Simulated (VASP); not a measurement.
# Ba8Zn4F23 (a cell with a defect) in VASP: notebook

Runs on Ba8Zn4F23 (a cell with a defect). Level: LDA. Tasks: single point.

All numbers are computed with VASP 6.6.1; they aren't measurements. Logs are shortened: lines on timing, memory, paths and dates and some standing lists are left out, and cuts for length are marked.

## 1. The cell of the first run

The cell holds a defect, 35 atoms: a = 8.074 Å, b = 8.074 Å, c = 8.266 Å, α = 104.13°, β = 104.13°, γ = 90.00°.

## 2. Single point, LDA

Input file INCAR:

```
SYSTEM = Ba8Zn4F23
ALGO     = Normal         ! electronic algorithm
EDIFF    = 1E-7           ! SCF threshold, eV
ENCUT    = 520            ! plane-wave cutoff, eV
ISIF     = 2              ! what is computed and relaxed
ISMEAR   = 0              ! smearing method
LASPH    = .TRUE.         ! aspherical terms in the spheres
LCHARG   = .FALSE.        ! write CHGCAR
LREAL    = Auto         
LWAVE    = .FALSE.        ! write WAVECAR
NBANDS   = 168            ! bands
NELECT   = 288.0        
NELM     = 100            ! most SCF steps
PREC     = Accurate       ! precision mode
SIGMA    = 0.01           ! smearing width, eV
```

Input file KPOINTS:

```
Automatic mesh
0
Gamma
  1 1 1
  0.25 0.25 0.25
```

Input file POSCAR:

```
Ba8Zn4F23
1.0
    0.0000000000     -8.0738853000      0.0000000000
    8.0738853000      0.0000000000      0.0000000000
   -2.0184713300      2.0184713300      7.7571255300
Ba Zn F
8 4 23
Direct
    0.4164372841      0.4252134801      0.7035472069
    0.0772710222      0.0753505094      0.2978518255
    0.4139821880      0.9277882239      0.6923505336
    0.0854820950      0.5748585046      0.2985559523
    0.9375814594      0.4260854638      0.6965266940
    0.5744114782      0.0840253936      0.3153100966
    0.9268465748      0.9245230342      0.6920251554
    0.5707809619      0.5752110472      0.3041455228
    0.2529042408      0.2464068733      0.0003041075
    0.2552223683      0.7505395361      0.0018579047
    0.7546967030      0.2637921567     -0.0046234910
    0.7563134656      0.7385952302      0.0075567940
    0.3159402462      0.3139216393      0.2444004538
    0.1881077118      0.1888333848      0.7559493497
    0.3146682011     -0.0000646575      0.0042645952
    0.1265514266      0.3764466040      0.4931775289
    0.3712017087      0.1300043263      0.5020715451
   -0.0017182688      0.1935153692     -0.0009547351
    0.3173615526      0.8082146986      0.2457259448
    0.1885832878      0.6900217960      0.7572625939
    0.2038324790      0.4968668624     -0.0020039640
    0.1206026002      0.8701678684      0.4883455844
    0.3787447492      0.6256761740      0.5062626594
    0.0036173926      0.7974057314      0.0077303119
    0.8018687701      0.2795758661      0.2300099429
    0.6863553505      0.1658065882      0.7606852535
    0.6902717831     -0.2235578945     -0.2091180546
    0.6300131232      0.3866410753      0.5218868748
    0.8793381063      0.1318190649      0.5026838853
    0.5057938243      0.2960675355     -0.0028277227
    0.8024015429      0.8394573084      0.2410725459
    0.8097910677      0.5000118342     -0.0096388797
    0.6244041776      0.8742178578      0.4967039640
    0.8734138195      0.6195028555      0.4901600451
    0.5067884574      0.6886102131      0.0004056915
```

Potentials or basis: VASP PAW LDA potentials, release 64 (Ba_sv, Zn, F).

The run is started by

```bash
$ cat potpaw_LDA.64/Ba_sv/POTCAR potpaw_LDA.64/Zn/POTCAR potpaw_LDA.64/F/POTCAR > POTCAR
$ mpirun -np 1 vasp_std > vasp.out
```

OUTCAR:

```text
SYSTEM = Ba8Zn4F23
   EDIFF = 1E-7
   ENCUT = 520
   ISIF = 2
   ISMEAR = 0
   LASPH = .TRUE.
   LREAL = Auto
   NELECT = 288.0
   NELM = 100
   PREC = Accurate

 ion  position               nearest neighbor table
   1  0.416  0.425  0.704-  16 2.52  17 2.52  28 2.52  23 2.53  35 2.77  30 2.81  14 2.83  20 2.84
                            26 3.06  21 3.25  10 3.62   9 3.63  11 3.65  12 3.71   5 3.85   3 3.99
   2  0.077  0.075  0.298-  22 2.52  17 2.52  16 2.54  29 2.56  18 2.79  24 2.80  25 2.80  31 2.80
                            13 2.91  19 2.92   9 3.65  10 3.68  12 3.69  11 3.75   6 3.98   4 4.03
   3  0.414  0.928  0.692-  17 2.50  22 2.52  23 2.52  33 2.59  27 2.59  26 2.78  15 2.81  14 2.82
                            20 2.87   9 3.63  10 3.69  11 3.81  12 3.90   7 3.93   1 3.99   1 4.08
   4  0.085  0.575  0.299-  22 2.49  16 2.50  23 2.53  34 2.57  21 2.81  19 2.84  13 2.84  32 2.88
                            25 3.16  31 3.16  24 3.28  12 3.61  10 3.64   9 3.66  11 3.66   8 3.91
   5  0.938  0.426  0.697-  29 2.49  16 2.50  28 2.53  34 2.55  32 2.80  21 2.80  20 2.81  14 2.82
                            26 3.14  11 3.66  10 3.66   9 3.68  12 3.71   1 3.85   7 4.03   7 4.04
   6  0.574  0.084  0.315-  17 2.48  33 2.50  29 2.54  28 2.58  25 2.75  31 2.76  15 2.83  13 2.84
                            19 2.90   9 3.69  10 3.73  12 3.84  11 3.87   2 3.98   8 3.99   8 4.09
   7  0.927  0.925  0.692-  29 2.53  22 2.53  33 2.55  34 2.58  27 2.64  26 2.81  18 2.84  14 2.86
                            20 2.88  24 2.96   9 3.70  10 3.74  11 3.75  12 3.82   3 3.93   5 4.03
   8  0.571  0.575  0.304-  23 2.51  33 2.52  34 2.52  28 2.59  35 2.81  19 2.81  13 2.81  30 2.89
                            31 3.06  25 3.07  10 3.65  12 3.66   9 3.68  11 3.71   4 3.91   6 3.99
   9  0.253  0.246  0.000-  13 1.89  14 1.90  15 2.06  21 2.06  30 2.09  18 2.10   1 3.63   3 3.63
                             2 3.65   4 3.66   8 3.68   5 3.68   6 3.69   7 3.70
  10  0.255  0.751  0.002-  19 1.89  20 1.90  15 2.06  24 2.08  21 2.08  35 2.09   1 3.62   4 3.64
                             8 3.65   5 3.66   2 3.68   3 3.69   6 3.73   7 3.74
  11  0.755  0.264  0.995-  26 1.85  25 1.86  32 1.97  30 2.03  18 2.04   1 3.65   5 3.66   4 3.66
                             8 3.71   2 3.75   7 3.75   3 3.81   6 3.87
  12  0.756  0.739  0.008-  27 1.84  31 1.85  32 1.95  35 2.04  24 2.05   4 3.61   8 3.66   2 3.69
                             1 3.71   5 3.71   7 3.82   6 3.84   3 3.90
  13  0.316  0.314  0.244-   9 1.89   8 2.81   4 2.84   6 2.84   2 2.91
  14  0.188  0.189  0.756-   9 1.90   3 2.82   5 2.82   1 2.83   7 2.86
  15  0.315  1.000  0.004-   9 2.06  10 2.06   3 2.81   6 2.83
  16  0.127  0.376  0.493-   5 2.50   4 2.50   1 2.52   2 2.54
  17  0.371  0.130  0.502-   6 2.48   3 2.50   1 2.52   2 2.52
  18  0.998  0.194  0.999-  11 2.04   9 2.10   2 2.79   7 2.84
  19  0.317  0.808  0.246-  10 1.89   8 2.81   4 2.84   6 2.90   2 2.92
  20  0.189  0.690  0.757-  10 1.90   5 2.81   1 2.84   3 2.87   7 2.88
  21  0.204  0.497  0.998-   9 2.06  10 2.08   5 2.80   4 2.81   1 3.25
  22  0.121  0.870  0.488-   4 2.49   3 2.52   2 2.52   7 2.53
  23  0.379  0.626  0.506-   8 2.51   3 2.52   4 2.53   1 2.53
  24  0.004  0.797  0.008-  12 2.05  10 2.08   2 2.80   7 2.96   4 3.28
  25  0.802  0.280  0.230-  11 1.86   6 2.75   2 2.80   8 3.07   4 3.16
  26  0.686  0.166  0.761-  11 1.85   3 2.78   7 2.81   1 3.06   5 3.14
  27  0.690  0.776  0.791-  12 1.84   3 2.59   7 2.64
  28  0.630  0.387  0.522-   1 2.52   5 2.53   6 2.58   8 2.59
  29  0.879  0.132  0.503-   5 2.49   7 2.53   6 2.54   2 2.56
  30  0.506  0.296  0.997-  11 2.03   9 2.09   1 2.81   8 2.89
  31  0.802  0.839  0.241-  12 1.85   6 2.76   2 2.80   8 3.06   4 3.16
  32  0.810  0.500  0.990-  12 1.95  11 1.97   5 2.80   4 2.88
  33  0.624  0.874  0.497-   6 2.50   8 2.52   7 2.55   3 2.59
  34  0.873  0.620  0.490-   8 2.52   5 2.55   4 2.57   7 2.58
  35  0.507  0.689  0.000-  12 2.04  10 2.09   1 2.77   8 2.81

  LATTYP: Found a base centered monoclinic cell.
 ALAT       =    11.4181980923
 B/A-ratio  =     1.0000000000
 C/A-ratio  =     0.7239039771
 COS(beta)  =    -0.3453496714

  Lattice vectors:

 A1 = (   0.0000000000,  -8.0738853000,   0.0000000000)
 A2 = (   8.0738853000,   0.0000000000,   0.0000000000)
 A3 = (  -2.0184713300,   2.0184713300,   7.7571255300)

Analysis of symmetry for initial positions (statically):
=====================================================================
 Subroutine PRICEL returns:
 Original cell was already a primitive cell.

 Routine SETGRP: Setting up the symmetry group for a
 base centered monoclinic supercell.

 Subroutine GETGRP returns: Found  1 space group operations
 (whereof  1 operations were pure point group operations)
 out of a pool of  4 trial point group operations.

The static configuration has the point symmetry C_1 .

Analysis of symmetry for dynamics (positions and initial velocities):
=====================================================================
 Subroutine PRICEL returns:
 Original cell was already a primitive cell.
[... 114 lines left out ...]
     0.000000000 -0.123856107  0.032228433     1.000000000  0.000000000  0.000000000
     0.123856107  0.000000000  0.032228433     0.000000000  1.000000000  0.000000000
     0.000000000  0.000000000  0.128913732     0.000000000  0.000000000  1.000000000

  Length of vectors
     0.127980495  0.127980495  0.128913732

  Shift w.r.t. Gamma in fractional coordinates (k-lattice)
     0.250000000  0.250000000  0.250000000

 Subroutine IBZKPT returns following result:
 ===========================================

 Found      1 irreducible k-points:

 Following reciprocal coordinates:
            Coordinates               Weight
  0.250000  0.250000  0.250000      2.000000
   k-points           NKPTS =      1   k-points in BZ     NKDIM =      1   number of bands    NBANDS=    168
   number of dos      NEDOS =    301   number of ions     NIONS =     35
   total plane-waves  NPLWV = 230400
   dimension x,y,z NGX =    60 NGY =   60 NGZ =   64
   dimension x,y,z NGXF=   120 NGYF=  120 NGZF=  128
   ions per type =               8   4  23
   NGX,Y,Z   is equivalent  to a cutoff of  12.35, 12.35, 12.87 a.u.
   NGXF,Y,Z  is equivalent  to a cutoff of  24.71, 24.71, 25.74 a.u.
 SYSTEM =  Ba8Zn4F23
   PREC   = accura    normal or accurate (medium, high low for compatibility)
   ISTART =      0    job   : 0-new  1-cont  2-samecut
   ICHARG =      2    charge: 1-file 2-atom 10-const
   ISPIN  =      1    spin polarized calculation?
   LNONCOLLINEAR =      F non collinear calculations
   LSORBIT =      F    spin-orbit coupling
   LASPH  =      T    aspherical Exc in radial PAW
   ENCUT  =  520.0 eV  38.22 Ry    6.18 a.u.  15.01 15.01 15.37*2*pi/ulx,y,z
   NELM   =    100;   NELMIN=  2; NELMDL= -5     # of ELM steps
   EDIFF  = 0.1E-06   stopping-criterion for ELM
   LREAL  =      T    real-space projection
   EDIFFG = 0.1E-05   stopping-criterion for IOM
   NSW    =      0    number of steps for IOM
   IBRION =     -1    ionic relax: 0-MD 1-quasi-New 2-CG
   NFREE  =      0    steps in history (QN), initial steepest desc. (CG)
   ISIF   =      2    stress and relaxation
   ISYM   =      2    0-nonsym 1-usesym 2-fastsym
   POTIM  = 0.5000    time-step for ionic-motion
   TEBEG  =    0.0;   TEEND  =   0.0 temperature during run
   PSTRESS=    0.0 pullay stress
   NELECT =     288.0000    total number of electrons
   NUPDOWN=      -1.0000    fix difference up-down
   EMIN   =  10.00;   EMAX   =-10.00  energy-range for DOS
   EFERMI =   0.00;   METHOD = LEGACY
   ISMEAR =     0;   SIGMA  =   0.01  broadening in eV -4-tet -1-fermi 0-gaus
   EFERMI_NEDOS =   21; number of points for ismear=-14 and -15
   IALGO  =     38    algorithm
   IMIX   =      4    mixing-type and parameters
     AMIX     =   0.40;   BMIX     =  1.00
     AMIX_MAG =   1.60;   BMIX_MAG =  1.00
  volume/ion in A,a.u.               =      14.45        97.50
  Fermi-wavevector in a.u.,A,eV,Ry     =   1.357012  2.564381 25.054876  1.841481
  Thomas-Fermi vector in A             =   2.483966
   LORBIT       =      0    0 simple, 1 ext, 2 COOP (PROOUT), +10 PAW based schemes
   GGA     = CA    functional components
   LHFCALC =     F    Hartree Fock is set to
   AEXX    =    0.0000 exact exchange contribution
   IVDW    =     0    specifies the selected vdW correction
   LEPSILON=     F    determine dielectric tensor
   LRPA    =     F    only Hartree local field effects (RPA)
 non-spin polarized calculation
 Gauss-broadening in eV      SIGMA  =   0.01
  energy-cutoff  :      520.00
  volume of cell :      505.67
 maximum number of plane-waves:     13593
 NGX is ok and might be reduce to    60
   NGX = 31   NGY = 31   NGZ = 31

 number of electron     288.0000025 magnetization

 Free energy of the ion-electron system (eV)
  ---------------------------------------------------
  ext. energy  EPLUGINS =         0.00000000
  ---------------------------------------------------
  free energy    TOTEN  =      -199.15644657 eV

  energy without entropy =     -199.15644657  energy(sigma->0) =     -199.15644657

 E-fermi :  -0.3053     XC(G=0): -10.7213

 val. band max:       -0.3542933644   @ k =   0.2500   0.2500   0.2500
 cond. band min:       4.6231859523   @ k =   0.2500   0.2500   0.2500
 fundamental gap:      4.9774793168
 Fermi energy:        -0.3053326544

 k-point     1 :       0.2500    0.2500    0.2500
  band No.  band energies     occupation
      1     -24.1345      2.00000
      2     -23.9777      2.00000
      3     -23.9286      2.00000
      4     -23.8502      2.00000
      5     -23.8106      2.00000
      6     -23.7323      2.00000
[... 148 lines left out ...]
    155       7.6224      0.00000
    156       7.6819      0.00000
 [bands above 156 left out]

------------------------ aborting loop because EDIFF is reached ----------------------------------------

  FORCE on cell =-STRESS in cart. coord.  units (eV):
  Direction    XX          YY          ZZ          XY          YZ          ZX
  --------------------------------------------------------------------------------------
  -------------------------------------------------------------------------------------
  Total        1.6073128      2.0107370      6.2978927      0.3270308      0.0412000     -0.7139962
  in kB        5.0926641      6.3708866     19.9544551      1.0361753      0.1305396     -2.2622496
  external PRESSURE =      10.4726686 kB  Pullay stress =       0.0000000 kB

 VOLUME and BASIS-vectors are now :
 -----------------------------------------------------------------------------
  energy-cutoff  :      520.00
  volume of cell :      505.67
      direct lattice vectors                 reciprocal lattice vectors
     0.000000000 -8.073885300  0.000000000     0.000000000 -0.123856107  0.032228433
     8.073885300  0.000000000  0.000000000     0.123856107  0.000000000  0.032228433
    -2.018471330  2.018471330  7.757125530     0.000000000  0.000000000  0.128913732

 POSITION                                       TOTAL-FORCE (eV/Angst)
 -----------------------------------------------------------------------------------
      2.01303     -1.94218      5.45750         0.016648     -0.023260      0.211370
      0.00717     -0.02267      2.31047         0.015935     -0.004189     -0.165062
      6.09337     -1.94495      5.37065         0.013248      0.018330      0.200752
      4.03871     -0.08755      2.31594        -0.003381      0.045670     -0.222606
      2.03425     -6.16401      5.40305         0.036836      0.049161      0.217891
      0.04197     -4.00129      2.44590         0.048475     -0.009926     -0.224015
[... 27 lines left out ...]
      4.01242     -6.06247      3.80223         0.013260     -0.012090     -0.006792
      5.55894     -4.09093      0.00315         0.035560      0.012364      0.005302
 -----------------------------------------------------------------------------------
    total drift:                               -0.005724      0.001585     -0.015394

  FREE ENERGIE OF THE ION-ELECTRON SYSTEM (eV)
  ---------------------------------------------------
  free  energy   TOTEN  =      -199.1564465674 eV

  energy  without entropy=     -199.1564465674  energy(sigma->0) =     -199.15644657
```

Wall time 2.3 min (1 thread of Intel Xeon Platinum 8559C (Emerald Rapids), shared host); peak memory 0.41 GiB.

What came out:

```
Free energy   : -199.1564 eV
Largest force : 0.229 eV/Å
```

Forces on the atoms (eV/Å):
```
Ba   0.017 -0.023  0.211
Ba   0.016 -0.004 -0.165
Ba   0.013  0.018  0.201
Ba  -0.003  0.046 -0.223
Ba   0.037  0.049  0.218
Ba   0.048 -0.010 -0.224
Ba  -0.013 -0.032  0.172
Ba  -0.044 -0.032 -0.204
Zn   0.008 -0.008  0.010
Zn   0.007  0.007  0.000
Zn   0.006  0.004  0.010
Zn  -0.008  0.006 -0.034
F   -0.001  0.011  0.091
F    0.003  0.005 -0.084
F   -0.003  0.000 -0.003
F   -0.007 -0.013 -0.009
F    0.009  0.015  0.015
F    0.004 -0.008 -0.007
F    0.016  0.006  0.093
F    0.015 -0.004 -0.083
F    0.014 -0.020 -0.001
F    0.001  0.008  0.010
F    0.001  0.000  0.012
F    0.013  0.001 -0.022
F    0.009 -0.004  0.125
F   -0.024  0.003 -0.109
F   -0.155 -0.018 -0.142
F    0.002  0.002 -0.018
F   -0.009 -0.011 -0.015
F   -0.012  0.010  0.008
F    0.021 -0.001  0.097
F   -0.014 -0.009  0.025
F   -0.014  0.007  0.047
F    0.013 -0.012 -0.007
F    0.036  0.012  0.005
```

Levels at points of the mesh, in eV from the Fermi level:
```csv
k point,band 142,band 143,band 144,band 145,band 146,band 147
"(0.25, 0.25, 0.25)",-0.42,-0.23,-0.05,4.93,5.91,6.42
```

Caveat: the k points lie up to 0.81 Å⁻¹ apart; the cell carries a net charge on a neutralising background, which shifts energy and pressure; the cell is charged against a uniform background, so pressure and absolute levels hang on convention; spin-orbit coupling is left out, which moves the levels of the heavy elements.

(Continued in part 2 of 2.)
